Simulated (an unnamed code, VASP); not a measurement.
# Sc (hcp) in two plane-wave programs, part 2 of 2

Wanted: the spread between two codes on one cell, functional and k mesh. The cell is taken from a series of runs on this material, whose earlier steps may have relaxed, scaled, displaced or heated it; both programs get it as it stands.

VASP 6.6.1 and the unnamed code.

So far. Step 2 (VASP: single point, r2SCAN0): The run ends at a pressure of 1.46 GPa.

**3. The unnamed code: single point, r2SCAN0**

Level of this step: the unnamed code beside VASP: Kohn-Sham DFT, plane waves, r2SCAN0 (unnamed code).

The unnamed code runs on its default PAW (the set named soft_2) files.

The same cell, functional, mesh and smearing now go to the unnamed code.

File input.yaml:

```yaml
crystal:
  lattice:
    - [3.328351997, 0.0, 0.0]
    - [-1.6641759985, 2.8824373821, 0.0]
    - [0.0, 0.0, 5.1931018232]
  atoms:
    - { symbol: Sc, position: [0.3333333333, 0.6666666667, 0.25] }
    - { symbol: Sc, position: [0.6666666667, 0.3333333333, 0.75] }
basis:
  ecutwfc: 500
  xc_grid: 2
hamiltonian:
  xc: r2scan0
kpoints:
  mp_grid: { grid: [8, 8, 5] }
scf:
  occupations: { method: fermi_dirac, width: 0.05 }
  max_iter: 150
output:
  forces: true
  stress: true
checkpoint:
  write: "../Sc.r2scan0.run"
  compress: false
  write_wavefunctions: false
  write_every: 100000
```

On the command line:

```console
$ dft run input.yaml --threads 8 --pin off --max-ram 13189MiB --backend cpu --events-out ev --progress --plain --runs-dir out
```

Numbers of over 12 decimals in the logs are rounded to 6 here.

Output:

```text
Warning: output.stress: scf.convergence.dr2_threshold = 1e-7 eV (the SCF's general default) is looser than the 2e-10 eV advised for a printed stress (1e-10 eV for each atom of the cell: 2). What an SCF threshold leaves in a stress goes as its square root, and in the free energy as the threshold itself, and one threshold admits the most on a small cell: [figures from the program's tests cut] Set scf.convergence.dr2_threshold to 2e-10 eV or tighter. The threshold is an SCF's pass mark: one that does not reach it within its budget of iterations ends unconverged, or closes short of it on a stop that the run arms, and scf.convergence.dr2_threshold's page says what that costs each kind of run
Warning: output.stress: scf.exx.energy_threshold = 1e-6 eV is looser than the 2e-8 eV advised for a stress under a hybrid functional (1e-8 eV for each atom of the cell: 2). Every SCF of the exchange loop can meet its threshold on dr2 while the loop round them stops early: no threshold on dr2 bounds what that leaves in the stress. Set scf.exx.energy_threshold to 2e-8 eV or tighter. The threshold is the loop's pass mark: a loop that does not reach it within its budget of cycles ends unconverged, and scf.exx.energy_threshold's page has the law
Engine: dft, aarch64-unknown-linux-gnu
Pseudopotentials: kind: paw
Pseudopotential: Sc, paw, valence charge 11, recommended cutoff 500 eV (meta_gga), Sc.paw
Functional definition: r2SCAN0
  parameter a = 0.25
  parameter k0 = 0.174
  parameter k1 = 0.065
  parameter a1 = 4.9479
  exchange = (1 - a)*r2scan_x(k0 = k0, k1 = k1, a1 = a1) + a*exact_x
  correlation = r2scan_c
Crystal: 2 atoms, lattice volume = 49.821 Å³
Basis set: ecut = 500 eV, 1243 PW (Γ), exchange–correlation on 50×50×80 points (8 copies of the dense FFT grid, shifted against one another)
Bands: 15, of which v1, the nominal top of the filled ones, is band 11 counted from 1 (10 counted from 0)
Symmetry: 24 space group operations
Space group: P63/mmc (ITA 194), of the structure as read, at distance tolerance 3.7e-5 Å
k-points: 30 of 320
Non-local potential: Sc, projectors of the file, l = 0: 3, l = 1: 2, l = 2: 3, l = 3: 1
PAW form: soft (Blöchl's): semilocal exchange-correlation on the pseudo side does not see the compensation charge
PAW frozen core: Sc, regenerated for the run's functional, and the local potential with it (the file was generated under x = pbe(κ = 0.804, μ = 0.219515), c = pbe(β = 0.066725))
PAW one-centre angular grid: Sc, 590 points (default); XC on 160 Gauss nodes
Initial density: superposition of atomic densities (neutral atoms: chi_scale 0, normalization atom), corrected by the library's trained network
Initial wavefunctions: pseudopotential atomic-orbital guess
Functional: x = r2scan, c = r2scan; τ floored in thin density (d = 2e-4 eV/Å³), warm-up for x = 0.75 r2scan + 0.25 exact, c = r2scan; τ floored in thin density (d = 2e-4 eV/Å³)
SCF iter   1: F=—  HF=-4281.129932 eV  |F-HF|=—  |Δ(HF+E_count)|=         —  Δρ=1.10e-2  dr2=6.32e-2  dr2_τ=4.88e-3  ethr=1.77e-3  ⟨swp⟩=5.1  Hψ=1873  notcnv=0
preconditioner: auto → none  [metal: Δε(μ)=0.036 eV  Ē_g=2.784 eV  σ=0.050 eV  W_gap=0.18  n_scr=8 (ndim 8)  ℏωp=12.9 eV  f_vac=0.000  D(μ)=4.52/eV (n_scr^D=54)  sad-step TF]
SCF iter   2: F=—  HF=-4281.158338 eV  |F-HF|=—  |Δ(HF+E_count)|=   2.84e-2  Δρ=5.40e-3  dr2=1.71e-2  dr2_τ=2.72e-4  ethr=2.87e-4  ⟨swp⟩=3.3  Hψ=1142  notcnv=0
iter 3 solved again at ethr=2.68e-6 eV; its pass at ethr=7.78e-5 eV (dr2=5.90e-4 eV) is discarded
SCF iter   3: F=—  HF=-4281.155816 eV  |F-HF|=—  |Δ(HF+E_count)|=   2.52e-3  Δρ=1.20e-3  dr2=6.05e-4  dr2_τ=7.56e-5  ethr=2.68e-6  ⟨swp⟩=2.7  Hψ=2211  notcnv=0
SCF iter   4: F=—  HF=-4281.155731 eV  |F-HF|=—  |Δ(HF+E_count)|=   8.56e-5  Δρ=2.46e-4  dr2=1.96e-5  dr2_τ=1.90e-6  ethr=2.68e-6  ⟨swp⟩=3.9  Hψ=1250  notcnv=0
SCF iter   5: F=—  HF=-4281.155750 eV  |F-HF|=—  |Δ(HF+E_count)|=   1.90e-5  Δρ=1.04e-4  dr2=4.17e-6  dr2_τ=2.35e-7  ethr=8.90e-8  ⟨swp⟩=3.4  Hψ=938  notcnv=0
SCF iter   6: F=—  HF=-4281.155751 eV  |F-HF|=—  |Δ(HF+E_count)|=   1.52e-6  Δρ=2.99e-6  dr2=3.47e-9  dr2_τ=1.84e-9  ethr=1.90e-8  ⟨swp⟩=3.8  Hψ=1000  notcnv=0
SCF iter   7: F=-4281.155751 eV  HF=-4281.155751 eV  |F-HF|=2.46e-10  |Δ(HF+E_count)|=   3.91e-8  Δρ=1.21e-6  dr2=4.62e-10  dr2_τ=7.39e-11  ethr=1.58e-11  ⟨swp⟩=6.5  Hψ=1648  notcnv=0
SCF 1 converged in 7 iterations: F = -4281.155751 eV  dr2 = 4.62e-10
  greatest PAW one-centre occupation: 0.998 electrons in one spin orbital (limit 2), on the Sc atom at site 1 (counted from 0), in its partial waves of l = 0
Initial density: handed on by an earlier stage of this run
[...]
Frozen-core exchange: fock
SCF iter   1: F=—  HF=-4279.500155 eV  |F-HF|=—  |Δ(HF+E_count)|=         —  Δρ=6.16e-4  dr2=1.14e-3  dr2_τ=3.90e-6  ethr=1.27e-4  ⟨swp⟩=2.1  Hψ=905  notcnv=0
preconditioner: auto → none  [insulator: Δε(μ)=0.122 eV  Ē_g=4.143 eV  σ=0.050 eV  W_gap=0.54  n_scr=8 (ndim 8)  ℏωp=12.9 eV  f_vac=0.000  D(μ)=0.94/eV (n_scr^D=2)]
SCF iter   2: F=—  HF=-4279.500100 eV  |F-HF|=—  |Δ(HF+E_count)|=   5.53e-5  Δρ=5.48e-5  dr2=8.26e-4  dr2_τ=6.44e-8  ethr=1.26e-6  ⟨swp⟩=3.8  Hψ=1027  notcnv=0
[...]
SCF 4 converged in 4 iterations: F = -4279.500100 eV  dr2 = 1.44e-9
  Residual-converged pass: ⟨swp⟩=3.2  Hψ=1120  notcnv=0  max |occ|·‖R‖ = 2.4e-6 eV (tolerance 2.4e-6 eV)  dr2=1.60e-9  dr2_τ=1.60e-9  dr2_onsite=6.14e-10  max |Δocc| = 4.3e-10
hybrid outer 3: dexx = +1.198e-3 eV, tail = 1.67e-3 eV, Δε = 7.45e-2 eV (about 5.73e-2 eV left of the loop's levels), ΔF = 3.70e-17 eV/Å (tail 2.76e-16)
Frozen-core exchange: fock
[...]
preconditioner: auto → none  [insulator: Δε(μ)=0.159 eV  Ē_g=4.141 eV  σ=0.050 eV  W_gap=0.66  n_scr=8 (ndim 8)  ℏωp=12.9 eV  f_vac=0.000  D(μ)=0.77/eV (n_scr^D=2)]
[...]
SCF 5 stopped early in 3 iterations: F = -4279.503764 eV  dr2 = 9.98e-5
hybrid outer 4: dexx = +4.551e-3 eV, tail = inf eV, Δε = 1.08e-1 eV (about 8.33e-2 eV left of the loop's levels)
Frozen-core exchange: fock
[...]
preconditioner: auto → none  [insulator: Δε(μ)=0.213 eV  Ē_g=4.142 eV  σ=0.050 eV  W_gap=0.71  n_scr=8 (ndim 8)  ℏωp=12.9 eV  f_vac=0.000  D(μ)=0.41/eV (n_scr^D=2)]
[...]
SCF iter  12: F=—  HF=-4279.505636 eV  |F-HF|=—  |Δ(HF+E_count)|=   1.13e-5  Δρ=3.85e-5  dr2=1.25e-6  dr2_τ=1.27e-8  ethr=1.30e-11  ⟨swp⟩=6.0  Hψ=1808  notcnv=0
SCF iter  13: F=—  HF=-4279.505637 eV  |F-HF|=—  |Δ(HF+E_count)|=   3.24e-7  Δρ=4.07e-6  dr2=1.30e-7  dr2_τ=9.84e-10  ethr=1.30e-11  ⟨swp⟩=5.2  Hψ=1694  notcnv=0
SCF iter  14: F=—  HF=-4279.505637 eV  |F-HF|=—  |Δ(HF+E_count)|=   2.77e-7  Δρ=2.52e-6  dr2=5.12e-8  dr2_τ=1.01e-10  ethr=1.30e-11  ⟨swp⟩=4.7  Hψ=1247  notcnv=0
SCF iter  15: F=—  HF=-4279.505637 eV  |F-HF|=—  |Δ(HF+E_count)|=   1.68e-7  Δρ=1.58e-6  dr2=3.05e-9  dr2_τ=1.55e-11  ethr=9.65e-12  ⟨swp⟩=4.7  Hψ=1350  notcnv=0
SCF iter  16: F=—  HF=-4279.505637 eV  |F-HF|=—  |Δ(HF+E_count)|=   2.24e-9  Δρ=1.61e-7  dr2=4.29e-11  dr2_τ=5.77e-13  ethr=7.28e-12  ⟨swp⟩=4.0  Hψ=914  notcnv=0
SCF iter  17: F=-4279.505637 eV  HF=-4279.505637 eV  |F-HF|=2.73e-12  |Δ(HF+E_count)|=  6.64e-11  Δρ=6.46e-8  dr2=5.62e-12  dr2_τ=1.12e-13  ethr=1.00e-12  ⟨swp⟩=3.1  Hψ=843  notcnv=0
SCF 6 converged in 17 iterations: F = -4279.505637 eV  dr2 = 5.62e-12
  Residual-converged pass: ⟨swp⟩=4.3  Hψ=1434  notcnv=0  max |occ|·‖R‖ = 9.9e-9 eV (tolerance 1.0e-8 eV)  dr2=6.45e-12  dr2_τ=1.77e-13  dr2_onsite=3.13e-13  max |Δocc| = 1.1e-12
hybrid outer 5: dexx = +6.227e-3 eV, tail = inf eV, Δε = 3.67e-1 eV (about 2.38e0 eV left of the loop's levels)
Frozen-core exchange: fock
SCF iter   1: F=—  HF=-4279.505640 eV  |F-HF|=—  |Δ(HF+E_count)|=         —  Δρ=2.21e-6  dr2=5.41e-9  dr2_τ=4.74e-10  ethr=5.01e-9  ⟨swp⟩=3.6  Hψ=1009  notcnv=0
preconditioner: auto → none  [insulator: Δε(μ)=0.236 eV  Ē_g=4.137 eV  σ=0.050 eV  W_gap=0.66  n_scr=8 (ndim 8)  ℏωp=12.9 eV  f_vac=0.000  D(μ)=0.50/eV (n_scr^D=2)]
SCF iter   2: F=-4279.505640 eV  HF=-4279.505640 eV  |F-HF|=5.31e-10  |Δ(HF+E_count)|=   1.44e-8  Δρ=1.67e-6  dr2=2.60e-9  dr2_τ=8.02e-11  ethr=9.54e-12  ⟨swp⟩=4.8  Hψ=1340  notcnv=0
SCF 7 converged in 2 iterations: F = -4279.505640 eV  dr2 = 2.60e-9
  Residual-converged pass: ⟨swp⟩=2.6  Hψ=806  notcnv=0  max |occ|·‖R‖ = 1.8e-6 eV (tolerance 1.9e-6 eV)  dr2=2.60e-9  dr2_τ=8.04e-11  dr2_onsite=4.41e-11  max |Δocc| = 1.2e-12
hybrid outer 6: dexx = +1.757e-8 eV, tail = inf eV, Δε = 2.65e-4 eV (about 1.64e-4 eV left of the loop's levels), ΔF = 3.70e-17 eV/Å (tail inf)
Frozen-core exchange: fock
SCF iter   1: F=—  HF=-4279.505640 eV  |F-HF|=—  |Δ(HF+E_count)|=         —  Δρ=2.02e-6  dr2=2.87e-9  dr2_τ=9.46e-11  ethr=3.50e-10  ⟨swp⟩=4.3  Hψ=1026  notcnv=0
SCF iter   2: F=-4279.505640 eV  HF=-4279.505640 eV  |F-HF|=1.99e-10  |Δ(HF+E_count)|=  3.47e-10  Δρ=9.99e-7  dr2=7.20e-10  dr2_τ=2.39e-11  ethr=1.11e-11  ⟨swp⟩=3.4  Hψ=868  notcnv=0  defer=1
SCF 8 converged in 2 iterations: F = -4279.505640 eV  dr2 = 7.20e-10
  Residual-converged pass: ⟨swp⟩=2.6  Hψ=814  notcnv=0  max |occ|·‖R‖ = 1.8e-6 eV (tolerance 1.9e-6 eV)  dr2=7.36e-10  dr2_τ=2.45e-11  dr2_onsite=1.38e-11  max |Δocc| = 1.4e-11
hybrid outer 7: dexx = +1.589e-9 eV, tail = 3.33e-9 eV, Δε = 1.14e-4 eV (about 2.36e-4 eV left of the loop's levels), ΔF = 2.78e-17 eV/Å (tail 1.84e-17)
hybrid SCF converged: 7 outer / 38 inner (+7 warm-up), last move |dexx| = 1.59e-9 eV, tail = 3.33e-9 eV
Stability not checked: this state was not tested for a lower state beside it, because the functional holds exact exchange (a hybrid, or Hartree-Fock), whose exchange loop this test does not read (fock_operator; see scf.lower_state_search)
Free energy (F): -4279.505640 eV
Frozen-core exchange: fock
Harris-Foulkes:  -4279.505640 eV  (|F-HF|=1.99e-10)
Internal energy: -4279.500926 eV  (E = F + TS)
E sigma→0 (E₀):  -4279.503283 eV
Entropy (-TS):   -0.004714 eV (-2.357 meV/atom)
Fermi energy:    9.195580 eV
--- Per-component energies (eV) ---
  E_band       = -417.165112
  E_kinetic    = 518.137652
  E_local      = -1672.109170  (includes V_loc(G=0)·N_el)
  E_nonlocal   = 158.350004
  E_hartree    = 563.588319
  E_xc         = -155.067376
  E_vxc        = -214.659407  (∫ρ·V_xc dr)
  E_exx        = -74.918756  (= α·E_x^exact, valence–valence)
  E_paw        = -1894.312032  (= ΣΔE_a)
  E_vpaw       = -196.319741  (= ΣTr[D̂ρ^β])
  E_aug_tail   = 0.000010  (compensation charges beyond the density's cutoff)
  E_vtau       = 12.096223  (kinetic-family band-sum trace: ∫τ·v_τ [+ j·A + Jᵃ·Aᵃ] dr)
  E_ewald      = -1722.538260
  E_core_change = -0.631317  (= ΣΔE_core)
  E_smearing   = -0.004714  (= −TS)
  E_closure    = 0.000000  (closes the sum)
  Σ components = -4279.505640   (vs F -4279.505640, Δ=-9.09e-13)
--- Forces (eV/Å), atoms counted from 1 ---
  atom   1  Sc     0.00000000    -0.00000000     0.00000000
  atom   2  Sc     0.00000000     0.00000000     0.00000000
  max |Σ_I F_I| component: 9.25e-18 eV/Å
--- Stress (GPa, compression-positive) ---
        0.943912       0.000000       0.000000
        0.000000       0.943912       0.000000
        0.000000       0.000000       2.162838
  P = ⅓ Tr σ = 1.3502 GPa (13.502 kbar)
--- Band table (eV; the first three rows and the last of 30) ---
  k-point 0: bands = [... 7 lower, -22.6564, 2.3290, 6.9535, 9.4585, 12.0530, 12.0530]
  k-point 1: bands = [... 7 lower, -22.7016, 2.6410, 6.2128, 9.9601, 11.9411, 11.9411]
  k-point 2: bands = [... 7 lower, -22.7176, 3.5258, 4.8303, 10.7200, 11.5067, 11.8994]
  k-point 29: bands = [... 7 lower, -22.7342, 8.0145, 8.0531, 8.7856, 9.4433, 10.0867]
  guard bands above this table: 2 of the run's 15 bands. The solve was not asked for them (output.publish_guard_bands: true or output.eigenvalues: true publishes all)
```

The job ended after 96 s (8 threads of Arm Neoverse N1, overloaded host).

The run ends at a pressure of 1.35 GPa.

**4. Comparison**

Known differences besides the potentials themselves: exact exchange at q = 0 is treated differently, which shows on coarse meshes; VASP keeps PBE cores, the unnamed code makes them for the functional; the cutoff is 500 eV in the unnamed code and 400 eV in VASP; VASP takes a coarser grid for exact exchange (PRECFOCK = Fast). Total energies have different zeros and are not compared.

The two programs side by side:

| quantity | unnamed code | VASP | difference |
| --- | --- | --- | --- |
| pressure (GPa) | 1.35 | 1.46 | -0.11 |

**5. Results**

```yaml
difference_in_pressure_single_point_r2scan0: -0.11 GPa
```

In words: The difference in pressure is -0.11 GPa (single point, r2SCAN0), within the 1 GPa picked in this series as the mark of a large difference. How closely two codes agree says nothing of how well the functional describes the real material.

[Lines on the potential files, build, host, timing and source positions are cut from VASP's logs without a mark.]

[Logs are printed without paths, hosts, clocks, repeated set-up lines and the standing remarks that a program may print on its own settings, such as how far it seeks lower states.]

[Hosts, paths, dates, database ids (printed as entryN), source tags and the programs' standing remarks are cut or masked in the printed files.]

[VASP runs that did not converge can be left out without a line of their own.]
